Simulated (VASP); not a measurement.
# MgZn3S4 (P-43m) in VASP: further runs, part 2 of 2

VASP 6.6.1. The steps go on from the part before.

## (3) Single point, r2SCAN

Input file POSCAR:

```
MgZn3S4
1.0
    5.4547994700      0.0000000000      0.0000000000
    0.0000000000      5.4547994700      0.0000000000
    0.0000000000      0.0000000000      5.4547994700
Mg Zn S
1 3 4
Direct
    0.5000000009      0.5000000009      0.5000000009
    0.0000000000      0.0000000000      0.5000000009
    0.0000000000      0.5000000009      0.0000000000
    0.5000000009      0.0000000000      0.0000000000
    0.7563347402      0.7563347402      0.2436652598
    0.7563347402      0.2436652598      0.7563347402
    0.2436652598      0.7563347402      0.7563347402
    0.2436652598      0.2436652598      0.2436652598
```

Input file INCAR.step1:

```
SYSTEM = MgZn3S4
PREC = Accurate ; ENCUT = 520
ISMEAR = 0 ; SIGMA = 0.01
LREAL = .False. ; LASPH = .True.
NELM = 60 ; NBANDS = 41
GGA = PE ; ALGO = Normal
EDIFF = 1E-4 ; LWAVE = .True.
LCHARG = .False.
```

Input file INCAR.step2:

```
SYSTEM = MgZn3S4
PREC = Accurate ; ENCUT = 520
EDIFF = 1E-6 ; ISMEAR = 0
SIGMA = 0.01 ; LREAL = .False.
LASPH = .True. ; NELM = 60
ALGO = Normal ; ISIF = 2
LWAVE = .False. ; LCHARG = .True.
METAGGA = R2SCAN ; LMIXTAU = .True.
LELF = .True. ; LVHAR = .True.
NBANDS = 41 ; ISTART = 1
```

Input file KPOINTS:

```
regular mesh
0
Gamma
  4 4 4
  0 0 0
```

Potentials or basis: VASP PAW PBE potentials, release 64 (Mg, Zn, S).

Started as:

```
> cat potpaw_PBE.64/Mg/POTCAR potpaw_PBE.64/Zn/POTCAR potpaw_PBE.64/S/POTCAR > POTCAR
> cp INCAR.step1 INCAR
> mpirun -np 1 vasp_std > vasp.out
> cp INCAR.step2 INCAR
> mpirun -np 1 vasp_std > vasp.out
```

OUTCAR:

```text
SYSTEM = MgZn3S4
   PREC = Accurate
   ENCUT = 520
   EDIFF = 1E-6
   ISMEAR = 0
   LREAL = .False.
   LASPH = .True.
   NELM = 60
   ISIF = 2
   METAGGA = R2SCAN
   ISTART = 1

 ion  position               nearest neighbor table
   1  0.500  0.500  0.500-   5 2.42   6 2.42   7 2.42   8 2.42
   2  0.000  0.000  0.500-   6 2.34   7 2.34   5 2.34   8 2.34
   3  0.000  0.500  0.000-   5 2.34   7 2.34   6 2.34   8 2.34
   4  0.500  0.000  0.000-   5 2.34   6 2.34   7 2.34   8 2.34
   5  0.756  0.756  0.244-   3 2.34   4 2.34   2 2.34   1 2.42
   6  0.756  0.244  0.756-   2 2.34   4 2.34   3 2.34   1 2.42
   7  0.244  0.756  0.756-   2 2.34   3 2.34   4 2.34   1 2.42
   8  0.244  0.244  0.244-   2 2.34   3 2.34   4 2.34   1 2.42

  LATTYP: Found a simple cubic cell.
 ALAT       =     5.4547994700

  Lattice vectors:

 A1 = (   5.4547994700,   0.0000000000,   0.0000000000)
 A2 = (   0.0000000000,   5.4547994700,   0.0000000000)
 A3 = (   0.0000000000,   0.0000000000,   5.4547994700)

Analysis of symmetry for initial positions (statically):
=====================================================================
 Subroutine PRICEL returns:
 Original cell was already a primitive cell.

 Routine SETGRP: Setting up the symmetry group for a
 simple cubic supercell.

 Subroutine GETGRP returns: Found 24 space group operations
 (whereof 24 operations were pure point group operations)
 out of a pool of 48 trial point group operations.

The static configuration has the point symmetry T_d .

Analysis of symmetry for dynamics (positions and initial velocities):
=====================================================================
 Subroutine PRICEL returns:
 Original cell was already a primitive cell.

 Routine SETGRP: Setting up the symmetry group for a
 simple cubic supercell.

 Subroutine GETGRP returns: Found 24 space group operations
 (whereof 24 operations were pure point group operations)
 out of a pool of 48 trial point group operations.

The dynamic configuration has the point symmetry T_d .

[... 121 lines left out ...]
   LHFCALC =     F    Hartree Fock is set to
   AEXX    =    0.0000 exact exchange contribution
   IVDW    =     0    specifies the selected vdW correction
   LEPSILON=     F    determine dielectric tensor
   LRPA    =     F    only Hartree local field effects (RPA)
 non-spin polarized calculation
 Gauss-broadening in eV      SIGMA  =   0.01
  energy-cutoff  :      520.00
  volume of cell :      162.31
 maximum number of plane-waves:      4416
 NGX is ok and might be reduce to    42
   NGX = 21   NGY = 21   NGZ = 21

 number of electron      61.9999889 magnetization

 Free energy of the ion-electron system (eV)
  ---------------------------------------------------
  ext. energy  EPLUGINS =         0.00000000
  ---------------------------------------------------
  free energy    TOTEN  =       -71.96379061 eV

  energy without entropy =      -71.96379061  energy(sigma->0) =      -71.96379061

 E-fermi :   1.7159     XC(G=0):  -9.9109

 val. band max:        1.6293001843   @ k =   0.0000   0.0000   0.0000
 cond. band min:       4.5829761051   @ k =   0.0000   0.0000   0.0000
 fundamental gap:      2.9536759208
 Fermi energy:         1.7159267003

 k-point     1 :       0.0000    0.0000    0.0000
  band No.  band energies     occupation
      1     -11.6020      2.00000
      2     -10.4007      2.00000
      3     -10.4007      2.00000
      4     -10.4007      2.00000
      5      -4.5466      2.00000
      6      -4.5466      2.00000
[... 429 lines left out ...]
     40       9.0962      0.00000
     41       9.5566      0.00000

------------------------ aborting loop because EDIFF is reached ----------------------------------------

  FORCE on cell =-STRESS in cart. coord.  units (eV):
  Direction    XX          YY          ZZ          XY          YZ          ZX
  --------------------------------------------------------------------------------------
  -------------------------------------------------------------------------------------
  Total        0.0566263      0.0566263      0.0566263     -0.0000000      0.0000000     -0.0000000
  in kB        0.5589746      0.5589746      0.5589746     -0.0000000      0.0000000     -0.0000000
  external PRESSURE =       0.5589746 kB  Pullay stress =       0.0000000 kB

 VOLUME and BASIS-vectors are now :
 -----------------------------------------------------------------------------
  energy-cutoff  :      520.00
  volume of cell :      162.31
      direct lattice vectors                 reciprocal lattice vectors
     5.454799470  0.000000000  0.000000000     0.183324796  0.000000000  0.000000000
     0.000000000  5.454799470  0.000000000     0.000000000  0.183324796  0.000000000
     0.000000000  0.000000000  5.454799470     0.000000000  0.000000000  0.183324796

 POSITION                                       TOTAL-FORCE (eV/Angst)
 -----------------------------------------------------------------------------------
      2.72740      2.72740      2.72740         0.000000      0.000000      0.000000
      0.00000      0.00000      2.72740        -0.000000      0.000000      0.000000
      0.00000      2.72740      0.00000        -0.000000      0.000000      0.000000
      2.72740      0.00000      0.00000        -0.000000      0.000000      0.000000
      4.12565      4.12565      1.32915        -0.019665     -0.019665      0.019665
      4.12565      1.32915      4.12565        -0.019665      0.019665     -0.019665
      1.32915      4.12565      4.12565         0.019665     -0.019665     -0.019665
      1.32915      1.32915      1.32915         0.019665      0.019665      0.019665
 -----------------------------------------------------------------------------------
    total drift:                               -0.000001     -0.000001     -0.000001

  FREE ENERGIE OF THE ION-ELECTRON SYSTEM (eV)
  ---------------------------------------------------
  free  energy   TOTEN  =       -71.9637906148 eV

  energy  without entropy=      -71.9637906148  energy(sigma->0) =      -71.96379061
```

OUTCAR.step1:

```text
SYSTEM = MgZn3S4
   PREC = Accurate
   ENCUT = 520
   ISMEAR = 0
   LREAL = .False.
   LASPH = .True.
   NELM = 60
[... 667 lines left out ...]
      4.12565      1.32915      4.12565        -0.043140      0.043140     -0.043140
      1.32915      4.12565      4.12565         0.043140     -0.043140     -0.043140
      1.32915      1.32915      1.32915         0.043140      0.043140      0.043140
 -----------------------------------------------------------------------------------
    total drift:                               -0.000001     -0.000001     -0.000001

  FREE ENERGIE OF THE ION-ELECTRON SYSTEM (eV)
  ---------------------------------------------------
  free  energy   TOTEN  =       -28.9276394440 eV

  energy  without entropy=      -28.9276394440  energy(sigma->0) =      -28.92763944
```

OSZICAR.step1:

```text
N       E                     dE             d eps       ncg     rms          rms(c)
DAV:   1     0.485196442687E+03    0.48520E+03   -0.27629E+04   820   0.167E+03
DAV:   2     0.347280689370E+02   -0.45047E+03   -0.42487E+03   852   0.391E+02
DAV:   3    -0.280208862937E+02   -0.62749E+02   -0.61649E+02   925   0.137E+02
DAV:   4    -0.307513123977E+02   -0.27304E+01   -0.27200E+01   998   0.295E+01
DAV:   5    -0.307993093863E+02   -0.47997E-01   -0.47982E-01  1006   0.392E+00    0.124E+01
DAV:   6    -0.288822285038E+02    0.19171E+01   -0.36380E+00  1284   0.464E+01    0.987E+00
DAV:   7    -0.289507052203E+02   -0.68477E-01   -0.43404E+00   942   0.834E+00    0.520E+00
DAV:   8    -0.289220896216E+02    0.28616E-01   -0.25218E-01  1108   0.503E+00    0.214E+00
DAV:   9    -0.289265091569E+02   -0.44195E-02   -0.38401E-02  1061   0.272E+00    0.491E-01
DAV:  10    -0.289268799006E+02   -0.37074E-03   -0.40575E-03   963   0.593E-01    0.246E-01
DAV:  11    -0.289276874650E+02   -0.80756E-03   -0.17802E-03   924   0.208E-01    0.218E-01
DAV:  12    -0.289276394440E+02    0.48021E-04   -0.15710E-04   696   0.885E-02
   1 F= -.28927639E+02 E0= -.28927639E+02  d E =-.295550E-45
```

It took 8.6 min on 1 thread of AMD EPYC 7R13, shared host; peak memory 0.28 GiB.

What came out:

| Property | Result |
| --- | --- |
| Free energy | -71.9638 eV |
| Pressure | 0.1 GPa |
| Largest force | 0.034 eV/Å |
| Band gap on the k mesh | 2.95 eV, direct |

Forces in eV/Å, atoms in the order of the input:
```
Mg   0.000  0.000  0.000
Zn   0.000  0.000  0.000
Zn   0.000  0.000  0.000
Zn   0.000  0.000  0.000
S   -0.020 -0.020  0.020
S   -0.020  0.020 -0.020
S    0.020 -0.020 -0.020
S    0.020  0.020  0.020
```

Caveat: the PAW data sets were made with another functional, which shifts forces and pressure a little. r2SCAN opens gaps a little over a GGA but as a rule still falls short of measured ones.
